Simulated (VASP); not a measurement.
# Dynamics of BaZnSbF at finite temperature, part 5 of 6

Wanted: temperature, pressure and structure of BaZnSbF along a short trajectory. The start is a cell from a database of measured crystal structures.

VASP 6.6.1; LDA; plane waves and PAW (Ba_sv, Sb, Zn, F).

So far. Step 2 (Relax the host): An edge changed by 5 % against the database cell. In a metal the coarse mesh may share the blame. Step 3 (Relax the host again, on a new basis): The start already met the threshold, so nothing moved.

### 5. Molecular dynamics, ensemble nve, n steps 120

INCAR reads:

```
SYSTEM = BaZnSbF
PREC = Normal
ENCUT = 340
EDIFF = 1E-04
NELM = 120
ISMEAR = -1
SIGMA = 0.1034
LREAL = Auto
ALGO = VeryFast
GGA = CA
NBANDS = 160
LWAVE = .FALSE.
LCHARG = .FALSE.
KPAR = 4
LASPH = .TRUE.
IBRION = 0
NSW = 120
POTIM = 1
TEBEG = 1200
TEEND = 1200
ISYM = 0
ISIF = 2
NELMIN = 4
MAXMIX = 40
NBLOCK = 1
RANDOM_SEED = 442912 0 0
NWRITE = 1
MDALGO = 1
ANDERSEN_PROB = 0
```

POSCAR reads:

```
BaZnSbF
   1.00000000000000
     8.8065818155999995    0.0000000000000000    0.0000000000000000
     0.0000000000000000    8.8065818155999995    0.0000000000000000
     0.0000000000000000    0.0000000000000000    9.3293731729000005
  Ba              Sb              Zn              F
     8     8     8     8
Direct
     0.2540534449498826   -0.0120522771724884    0.6555753702060662
     0.2582040783506586    0.4906831147853745    0.6221666843042988
     0.7765167463687390    0.0107573637816782    0.6552193847066692
     0.7269523381374199    0.5029340408380337    0.6563260696889693
     0.0260629312151164    0.2338614535695308    0.3557578202643428
    -0.0134803968320278    0.7478502521872445    0.3355560889630478
     0.5054224734351345    0.2227763453698327    0.3518214806474657
     0.4978463702762444    0.7623283639789038    0.3266015125008894
     0.0131246414763494    0.2562376247016562    0.8124180953942010
     0.0174033904436189    0.7448962849325692    0.8389757875878138
     0.5074404751996529    0.2367620966253609    0.8404597725101836
     0.5204659692614306    0.7596326905911568    0.8421824297440933
     0.2407443530131460    0.0325488382073877    0.1598938424535678
     0.2453883848291628    0.5059794914898048    0.1833830972489638
     0.7861254253876809    0.0116852588365874    0.1834571919258857
     0.7302073548421933    0.4976129582352707    0.1855267215993484
     0.0103257932099499    0.0104309383394872   -0.0202084776960854
     0.0157022300957631    0.4538061427942662    0.0027855198321860
     0.4997939136079363    0.0033371341280461    0.0285670510946167
     0.4872851441124602    0.5122548952671154   -0.0093131521590289
     0.2647026066159682    0.2681416900350201   -0.0111945723372840
     0.2753799138715485    0.7485670598214140    0.0033134419804548
     0.7710470146762231    0.2284134465792667   -0.0182772108010565
     0.7421038860084269    0.7701142787662446    0.0313617090249524
    -0.0007913566570242   -0.0045420546815648    0.4788333438096733
     0.0029952039705121    0.5130991354407913    0.5028882103823668
     0.5038354230216230   -0.0313704054014203    0.4887182033827633
     0.4822737959967781    0.4975417481160935    0.4778762000872848
     0.2825859015503983    0.2356673540948382    0.5118891145210683
     0.2563652785519933    0.7310911702276289    0.4565495751428542
     0.7591296644102760    0.2551946021011333    0.5150602443539869
     0.7334374713158188    0.7511675568876979    0.4628264517791896

  0.75874715E-03 -0.47222713E-02 -0.10371012E-02
 -0.51099407E-02 -0.18725908E-02 -0.24853511E-02
  0.10093812E-02  0.30521525E-02  0.17487717E-02
  0.13199632E-02 -0.21409666E-02  0.65409231E-05
  0.20337503E-02 -0.31506040E-02  0.23999357E-03
  0.18258649E-02 -0.33236961E-02  0.29686282E-02
  0.20963757E-02  0.32026055E-02  0.29392860E-02
  0.39459356E-02  0.33680735E-02  0.12031248E-03
 -0.13181246E-02 -0.33680180E-03  0.17154631E-03
 -0.10677789E-02 -0.84047664E-03  0.18396555E-02
  0.68789427E-04 -0.26371415E-02  0.34030013E-02
  0.11522856E-02 -0.14803246E-03  0.36773557E-02
  0.25696944E-03 -0.16883358E-02 -0.87456928E-03
 -0.18205837E-02  0.10097770E-02  0.10251356E-02
  0.28572907E-02  0.28501904E-02 -0.32113369E-02
 -0.57909539E-03  0.58121579E-03  0.41851283E-02
 -0.44839298E-02  0.61093677E-03 -0.21800426E-02
 -0.41039623E-02  0.87657340E-03  0.32879520E-02
  0.27360499E-02 -0.17819878E-02 -0.13714758E-02
 -0.12034681E-02  0.35333887E-02 -0.33495907E-02
 -0.24398652E-02  0.59912644E-02 -0.46130555E-02
 -0.16023018E-03  0.76836234E-03  0.25188688E-02
 -0.79117064E-04  0.32605264E-03 -0.43764920E-02
  0.12703686E-02  0.51193768E-02  0.30782586E-02
 -0.72365048E-02  0.10040634E-01  0.15117754E-02
 -0.51453296E-02 -0.65803242E-02  0.22916389E-02
  0.20253012E-02  0.61827783E-02  0.87453576E-03
  0.75430669E-03  0.18344698E-02 -0.44646529E-02
 -0.11887618E-02  0.61044691E-02 -0.11695657E-02
  0.11516242E-02 -0.51113752E-03  0.11135760E-01
 -0.19936026E-01  0.11188459E-01  0.11962198E-02
 -0.68175262E-02  0.41511239E-02 -0.13551960E-02

           1
   1.00000000000000
  0.10000000E+01  0.00000000E+00  0.00000000E+00  0.00000000E+00
  0.25413960E+00  0.98741150E+00  0.65546421E+00
  0.25762384E+00  0.49047048E+00  0.62190028E+00
  0.77663136E+00  0.11103940E-01  0.65540683E+00
  0.72710222E+00  0.50269093E+00  0.65632677E+00
  0.26293866E-01  0.23350370E+00  0.35578354E+00
  0.98672693E+00  0.74747284E+00  0.33587429E+00
  0.50566052E+00  0.22314001E+00  0.35213654E+00
  0.49829444E+00  0.76271081E+00  0.32661441E+00
  0.12974967E-01  0.25619938E+00  0.81243648E+00
  0.17282143E-01  0.74480085E+00  0.83917298E+00
  0.50744829E+00  0.23646265E+00  0.84082453E+00
  0.52059681E+00  0.75961588E+00  0.84257660E+00
  0.24077353E+00  0.32357125E-01  0.15980010E+00
  0.24518165E+00  0.50609415E+00  0.18349298E+00
  0.78644987E+00  0.12008902E-01  0.18311297E+00
  0.73014160E+00  0.49767896E+00  0.18597532E+00
  0.98166365E-02  0.10500311E-01  0.97955785E+00
  0.15236219E-01  0.45390568E+00  0.31379499E-02
  0.50010460E+00  0.31347869E-02  0.28420045E-01
  0.48714849E+00  0.51265612E+00  0.99032781E+00
  0.26442556E+00  0.26882201E+00  0.98831096E+00
  0.27536172E+00  0.74865431E+00  0.35834353E-02
  0.77103803E+00  0.22845047E+00  0.98125368E+00
  0.74224814E+00  0.77069559E+00  0.31691662E-01
  0.99838693E+00  0.99659807E+00  0.47899539E+00
  0.24109444E-02  0.51235193E+00  0.50313385E+00
  0.50406540E+00  0.96933166E+00  0.48881194E+00
  0.48235945E+00  0.49775005E+00  0.47739764E+00
  0.28245092E+00  0.23636053E+00  0.51176375E+00
  0.25649605E+00  0.73103313E+00  0.45774320E+00
  0.75686590E+00  0.25646507E+00  0.51518847E+00
  0.73266333E+00  0.75163892E+00  0.46268119E+00
  0.00000000E+00  0.00000000E+00  0.00000000E+00
  0.00000000E+00  0.00000000E+00  0.00000000E+00
  0.00000000E+00  0.00000000E+00  0.00000000E+00
  0.00000000E+00  0.00000000E+00  0.00000000E+00
  0.00000000E+00  0.00000000E+00  0.00000000E+00
  0.00000000E+00  0.00000000E+00  0.00000000E+00
  0.00000000E+00  0.00000000E+00  0.00000000E+00
  0.00000000E+00  0.00000000E+00  0.00000000E+00
  0.00000000E+00  0.00000000E+00  0.00000000E+00
  0.00000000E+00  0.00000000E+00  0.00000000E+00
  0.00000000E+00  0.00000000E+00  0.00000000E+00
  0.00000000E+00  0.00000000E+00  0.00000000E+00
  0.00000000E+00  0.00000000E+00  0.00000000E+00
  0.00000000E+00  0.00000000E+00  0.00000000E+00
  0.00000000E+00  0.00000000E+00  0.00000000E+00
  0.00000000E+00  0.00000000E+00  0.00000000E+00
  0.00000000E+00  0.00000000E+00  0.00000000E+00
  0.00000000E+00  0.00000000E+00  0.00000000E+00
  0.00000000E+00  0.00000000E+00  0.00000000E+00
  0.00000000E+00  0.00000000E+00  0.00000000E+00
  0.00000000E+00  0.00000000E+00  0.00000000E+00
  0.00000000E+00  0.00000000E+00  0.00000000E+00
  0.00000000E+00  0.00000000E+00  0.00000000E+00
  0.00000000E+00  0.00000000E+00  0.00000000E+00
  0.00000000E+00  0.00000000E+00  0.00000000E+00
  0.00000000E+00  0.00000000E+00  0.00000000E+00
  0.00000000E+00  0.00000000E+00  0.00000000E+00
  0.00000000E+00  0.00000000E+00  0.00000000E+00
  0.00000000E+00  0.00000000E+00  0.00000000E+00
  0.00000000E+00  0.00000000E+00  0.00000000E+00
  0.00000000E+00  0.00000000E+00  0.00000000E+00
  0.00000000E+00  0.00000000E+00  0.00000000E+00
  0.00000000E+00  0.00000000E+00  0.00000000E+00
  0.00000000E+00  0.00000000E+00  0.00000000E+00
  0.00000000E+00  0.00000000E+00  0.00000000E+00
  0.00000000E+00  0.00000000E+00  0.00000000E+00
  0.00000000E+00  0.00000000E+00  0.00000000E+00
  0.00000000E+00  0.00000000E+00  0.00000000E+00
  0.00000000E+00  0.00000000E+00  0.00000000E+00
  0.00000000E+00  0.00000000E+00  0.00000000E+00
  0.00000000E+00  0.00000000E+00  0.00000000E+00
  0.00000000E+00  0.00000000E+00  0.00000000E+00
  0.00000000E+00  0.00000000E+00  0.00000000E+00
  0.00000000E+00  0.00000000E+00  0.00000000E+00
  0.00000000E+00  0.00000000E+00  0.00000000E+00
  0.00000000E+00  0.00000000E+00  0.00000000E+00
  0.00000000E+00  0.00000000E+00  0.00000000E+00
  0.00000000E+00  0.00000000E+00  0.00000000E+00
  0.00000000E+00  0.00000000E+00  0.00000000E+00
  0.00000000E+00  0.00000000E+00  0.00000000E+00
  0.00000000E+00  0.00000000E+00  0.00000000E+00
  0.00000000E+00  0.00000000E+00  0.00000000E+00
  0.00000000E+00  0.00000000E+00  0.00000000E+00
  0.00000000E+00  0.00000000E+00  0.00000000E+00
  0.00000000E+00  0.00000000E+00  0.00000000E+00
  0.00000000E+00  0.00000000E+00  0.00000000E+00
  0.00000000E+00  0.00000000E+00  0.00000000E+00
  0.00000000E+00  0.00000000E+00  0.00000000E+00
  0.00000000E+00  0.00000000E+00  0.00000000E+00
  0.00000000E+00  0.00000000E+00  0.00000000E+00
  0.00000000E+00  0.00000000E+00  0.00000000E+00
  0.00000000E+00  0.00000000E+00  0.00000000E+00
  0.00000000E+00  0.00000000E+00  0.00000000E+00
  0.00000000E+00  0.00000000E+00  0.00000000E+00
```

KPOINTS reads:

```
Automatic mesh
0
Monkhorst-Pack
2 2 2
0 0 0
```

The projector-augmented-wave data sets are Ba_sv, Sb, Zn and F (LDA family, release 64).

The run is started by

```console
> mpirun -np 4 vasp_std
```

The log of the run:

```text
[banner, memory and clock lines left out]
running    4 mpi-ranks, on    1 nodes
 distrk:  each k-point on    1 cores,    4 groups
 distr:  one band on    1 cores,    1 groups

 POSCAR found type information on POSCAR BaSbZnF
 POSCAR found :  4 types and      32 ions
 LDA part: xc-table for (Slater(with rela. corr.)+CA(PZ))
 , standard interpolation
|                                                                             |
|           W    W    AA    RRRRR   N    N  II  N    N   GGGG   !!!           |
|           W    W   A  A   R    R  NN   N  II  NN   N  G    G  !!!           |
|           W    W  A    A  R    R  N N  N  II  N N  N  G       !!!           |
|           W WW W  AAAAAA  RRRRR   N  N N  II  N  N N  G  GGG   !            |
|           WW  WW  A    A  R   R   N   NN  II  N   NN  G    G                |
|           W    W  A    A  R    R  N    N  II  N    N   GGGG   !!!           |
|                                                                             |
|     The initial velocities result in a center-of-mass drift but there       |
|     must be no drift. The drift will be removed!                            |
|                                                                             |

 POSCAR, INCAR and KPOINTS ok, starting setup
 FFT: planning ... GRIDC
 FFT: planning ... GRID_SOFT
 FFT: planning ... GRID
 WAVECAR not read
 prediction of wavefunctions initialized - no I/O
 entering main loop
       N       E                     dE             d eps       ncg     rms          rms(c)
RMM:   1     0.173434560468E+04    0.17343E+04   -0.91507E+04   640   0.119E+03
RMM:   2     0.635418317021E+03   -0.10989E+04   -0.20148E+04   640   0.300E+02
RMM:   3     0.181154572061E+03   -0.45426E+03   -0.61130E+03   640   0.158E+02
RMM:   4    -0.292952242503E+02   -0.21045E+03   -0.20760E+03   640   0.124E+02
RMM:   5    -0.112859274963E+03   -0.83564E+02   -0.72921E+02   640   0.703E+01
RMM:   6    -0.139590581785E+03   -0.26731E+02   -0.24298E+02   640   0.481E+01
RMM:   7    -0.149092898266E+03   -0.95023E+01   -0.92923E+01   640   0.240E+01
RMM:   8    -0.153169490533E+03   -0.40766E+01   -0.39519E+01   640   0.186E+01
RMM:   9    -0.156782473857E+03   -0.36130E+01   -0.36112E+01  2181   0.103E+01
RMM:  10    -0.157103701756E+03   -0.32123E+00   -0.37758E+00  2305   0.254E+00
RMM:  11    -0.157206600651E+03   -0.10290E+00   -0.10625E+00  2328   0.137E+00
RMM:  12    -0.157236602904E+03   -0.30002E-01   -0.29619E-01  2306   0.781E-01    0.225E+01
RMM:  13    -0.147116194013E+03    0.10120E+02   -0.47213E+01  2363   0.162E+01    0.145E+01
RMM:  14    -0.146224927709E+03    0.89127E+00   -0.42333E+00  2098   0.496E+00    0.733E+00
RMM:  15    -0.145955146392E+03    0.26978E+00   -0.97696E-01  1836   0.164E+00    0.165E+00
RMM:  16    -0.145956995725E+03   -0.18493E-02   -0.24395E-01  2048   0.930E-01    0.313E-01
RMM:  17    -0.145962177965E+03   -0.51822E-02   -0.65219E-02  2285   0.450E-01    0.163E-01
RMM:  18    -0.145964761413E+03   -0.25834E-02   -0.29543E-02  2189   0.251E-01    0.918E-02
RMM:  19    -0.145965956385E+03   -0.11950E-02   -0.13398E-02  2099   0.168E-01    0.498E-02
RMM:  20    -0.145966637648E+03   -0.68126E-03   -0.74838E-03  1948   0.114E-01    0.282E-02
RMM:  21    -0.145966946822E+03   -0.30917E-03   -0.34600E-03  1637   0.777E-02    0.185E-02
RMM:  22    -0.145967096591E+03   -0.14977E-03   -0.17159E-03  1449   0.576E-02    0.132E-02
RMM:  23    -0.145967190876E+03   -0.94285E-04   -0.10580E-03  1204   0.442E-02    0.730E-03
RMM:  24    -0.145967237780E+03   -0.46904E-04   -0.57987E-04  1178   0.363E-02
      1 T=   872. E= -.14247282E+03 F= -.14596724E+03 E0= -.14596371E+03  EK= 0.34944E+01 SP= 0.00E+00 SK= 0.00E+00
[... from here on, the cycles between the ionic steps are left out ...]
      2 T=   869. E= -.14247318E+03 F= -.14595645E+03 E0= -.14595290E+03  EK= 0.34833E+01 SP= 0.00E+00 SK= 0.00E+00
      4 T=   864. E= -.14247317E+03 F= -.14593339E+03 E0= -.14592980E+03  EK= 0.34602E+01 SP= 0.00E+00 SK= 0.00E+00
      7 T=   855. E= -.14247271E+03 F= -.14589819E+03 E0= -.14589454E+03  EK= 0.34255E+01 SP= 0.00E+00 SK= 0.00E+00
     10 T=   847. E= -.14247266E+03 F= -.14586502E+03 E0= -.14586134E+03  EK= 0.33924E+01 SP= 0.00E+00 SK= 0.00E+00
     13 T=   839. E= -.14247272E+03 F= -.14583550E+03 E0= -.14583181E+03  EK= 0.33628E+01 SP= 0.00E+00 SK= 0.00E+00
     16 T=   832. E= -.14247272E+03 F= -.14580781E+03 E0= -.14580413E+03  EK= 0.33351E+01 SP= 0.00E+00 SK= 0.00E+00
     19 T=   825. E= -.14247286E+03 F= -.14577948E+03 E0= -.14577582E+03  EK= 0.33066E+01 SP= 0.00E+00 SK= 0.00E+00
     22 T=   818. E= -.14247301E+03 F= -.14574977E+03 E0= -.14574614E+03  EK= 0.32768E+01 SP= 0.00E+00 SK= 0.00E+00
     25 T=   809. E= -.14247321E+03 F= -.14571629E+03 E0= -.14571270E+03  EK= 0.32431E+01 SP= 0.00E+00 SK= 0.00E+00
     28 T=   800. E= -.14247335E+03 F= -.14567744E+03 E0= -.14567388E+03  EK= 0.32041E+01 SP= 0.00E+00 SK= 0.00E+00
     31 T=   789. E= -.14247349E+03 F= -.14563559E+03 E0= -.14563206E+03  EK= 0.31621E+01 SP= 0.00E+00 SK= 0.00E+00
     34 T=   779. E= -.14247361E+03 F= -.14559653E+03 E0= -.14559300E+03  EK= 0.31229E+01 SP= 0.00E+00 SK= 0.00E+00
     37 T=   772. E= -.14247378E+03 F= -.14556630E+03 E0= -.14556276E+03  EK= 0.30925E+01 SP= 0.00E+00 SK= 0.00E+00
[...]
WARNING in EDDRMM: call to ZHEGV failed, returncode =   6  3    125
     40 T=   767. E= -.14247395E+03 F= -.14554877E+03 E0= -.14554518E+03  EK= 0.30748E+01 SP= 0.00E+00 SK= 0.00E+00
     43 T=   766. E= -.14247407E+03 F= -.14554430E+03 E0= -.14554062E+03  EK= 0.30702E+01 SP= 0.00E+00 SK= 0.00E+00
     46 T=   768. E= -.14247426E+03 F= -.14555189E+03 E0= -.14554810E+03  EK= 0.30776E+01 SP= 0.00E+00 SK= 0.00E+00
     49 T=   772. E= -.14247452E+03 F= -.14556969E+03 E0= -.14556576E+03  EK= 0.30952E+01 SP= 0.00E+00 SK= 0.00E+00
     52 T=   778. E= -.14247475E+03 F= -.14559268E+03 E0= -.14558857E+03  EK= 0.31179E+01 SP= 0.00E+00 SK= 0.00E+00
     55 T=   783. E= -.14247503E+03 F= -.14561097E+03 E0= -.14560665E+03  EK= 0.31359E+01 SP= 0.00E+00 SK= 0.00E+00
     58 T=   783. E= -.14247528E+03 F= -.14561238E+03 E0= -.14560781E+03  EK= 0.31371E+01 SP= 0.00E+00 SK= 0.00E+00
     61 T=   777. E= -.14247553E+03 F= -.14558712E+03 E0= -.14558228E+03  EK= 0.31116E+01 SP= 0.00E+00 SK= 0.00E+00
     64 T=   763. E= -.14247563E+03 F= -.14553257E+03 E0= -.14552743E+03  EK= 0.30569E+01 SP= 0.00E+00 SK= 0.00E+00
     67 T=   744. E= -.14247565E+03 F= -.14545752E+03 E0= -.14545209E+03  EK= 0.29819E+01 SP= 0.00E+00 SK= 0.00E+00
     70 T=   724. E= -.14247571E+03 F= -.14537704E+03 E0= -.14537130E+03  EK= 0.29013E+01 SP= 0.00E+00 SK= 0.00E+00
     73 T=   706. E= -.14247573E+03 F= -.14530634E+03 E0= -.14530030E+03  EK= 0.28306E+01 SP= 0.00E+00 SK= 0.00E+00
     76 T=   694. E= -.14247585E+03 F= -.14525692E+03 E0= -.14525058E+03  EK= 0.27811E+01 SP= 0.00E+00 SK= 0.00E+00
     79 T=   688. E= -.14247606E+03 F= -.14523417E+03 E0= -.14522754E+03  EK= 0.27581E+01 SP= 0.00E+00 SK= 0.00E+00
     82 T=   689. E= -.14247628E+03 F= -.14523554E+03 E0= -.14522863E+03  EK= 0.27593E+01 SP= 0.00E+00 SK= 0.00E+00
     85 T=   693. E= -.14247656E+03 F= -.14525152E+03 E0= -.14524436E+03  EK= 0.27750E+01 SP= 0.00E+00 SK= 0.00E+00
     88 T=   697. E= -.14247681E+03 F= -.14527018E+03 E0= -.14526278E+03  EK= 0.27934E+01 SP= 0.00E+00 SK= 0.00E+00
     91 T=   700. E= -.14247705E+03 F= -.14528101E+03 E0= -.14527343E+03  EK= 0.28040E+01 SP= 0.00E+00 SK= 0.00E+00
[...]
WARNING in EDDRMM: call to ZHEGV failed, returncode =   6  3    123
     94 T=   699. E= -.14247725E+03 F= -.14527848E+03 E0= -.14527075E+03  EK= 0.28012E+01 SP= 0.00E+00 SK= 0.00E+00
     97 T=   694. E= -.14247740E+03 F= -.14526002E+03 E0= -.14525217E+03  EK= 0.27826E+01 SP= 0.00E+00 SK= 0.00E+00
    100 T=   685. E= -.14247749E+03 F= -.14522322E+03 E0= -.14521529E+03  EK= 0.27457E+01 SP= 0.00E+00 SK= 0.00E+00
    103 T=   671. E= -.14247756E+03 F= -.14516682E+03 E0= -.14515889E+03  EK= 0.26893E+01 SP= 0.00E+00 SK= 0.00E+00
    106 T=   653. E= -.14247762E+03 F= -.14509420E+03 E0= -.14508629E+03  EK= 0.26166E+01 SP= 0.00E+00 SK= 0.00E+00
    109 T=   633. E= -.14247762E+03 F= -.14501502E+03 E0= -.14500720E+03  EK= 0.25374E+01 SP= 0.00E+00 SK= 0.00E+00
    112 T=   615. E= -.14247761E+03 F= -.14494383E+03 E0= -.14493614E+03  EK= 0.24662E+01 SP= 0.00E+00 SK= 0.00E+00
    115 T=   604. E= -.14247764E+03 F= -.14489688E+03 E0= -.14488938E+03  EK= 0.24192E+01 SP= 0.00E+00 SK= 0.00E+00
    118 T=   603. E= -.14247775E+03 F= -.14489230E+03 E0= -.14488506E+03  EK= 0.24145E+01 SP= 0.00E+00 SK= 0.00E+00
    119 T=   605. E= -.14247772E+03 F= -.14490278E+03 E0= -.14489564E+03  EK= 0.24251E+01 SP= 0.00E+00 SK= 0.00E+00
Information: wavefunction orthogonal band  150  0.8664
Information: wavefunction orthogonal band  157  0.8282
 bond charge predicted
 prediction of wavefunctions
       N       E                     dE             d eps       ncg     rms          rms(c)
RMM:   1    -0.144919424697E+03   -0.16650E-01   -0.37069E-02  1577   0.238E-01    0.874E-03
RMM:   2    -0.144919895856E+03   -0.47116E-03   -0.50385E-03  1795   0.113E-01    0.361E-03
RMM:   3    -0.144919943778E+03   -0.47922E-04   -0.64562E-04  1125   0.378E-02    0.269E-03
RMM:   4    -0.144919944923E+03   -0.11452E-05   -0.93024E-05   804   0.209E-02
    120 T=   609. E= -.14247775E+03 F= -.14491994E+03 E0= -.14491292E+03  EK= 0.24422E+01 SP= 0.00E+00 SK= 0.00E+00
Information: wavefunction orthogonal band  152  0.8991
 bond charge predicted
 prediction of wavefunctions
 wavefunctions rotated
```

The job ended after 33 min (4 MPI ranks of Intel Xeon Platinum 8375C at 2.90GHz (Ice Lake), shared host; peak memory 2.2 GiB).

[end of part 5 of 6]

[Lines on the potential files, build, host, timing and source positions are cut from VASP's logs without a mark.]

[Logs are printed without paths, hosts, clocks, repeated set-up lines and the standing remarks that a program may print on its own settings, such as how far it seeks lower states.]

[Hosts, paths, dates, database ids (printed as entryN), source tags and the programs' standing remarks are cut or masked in the printed files.]

[Runs that stopped without an error message from VASP are left out.]
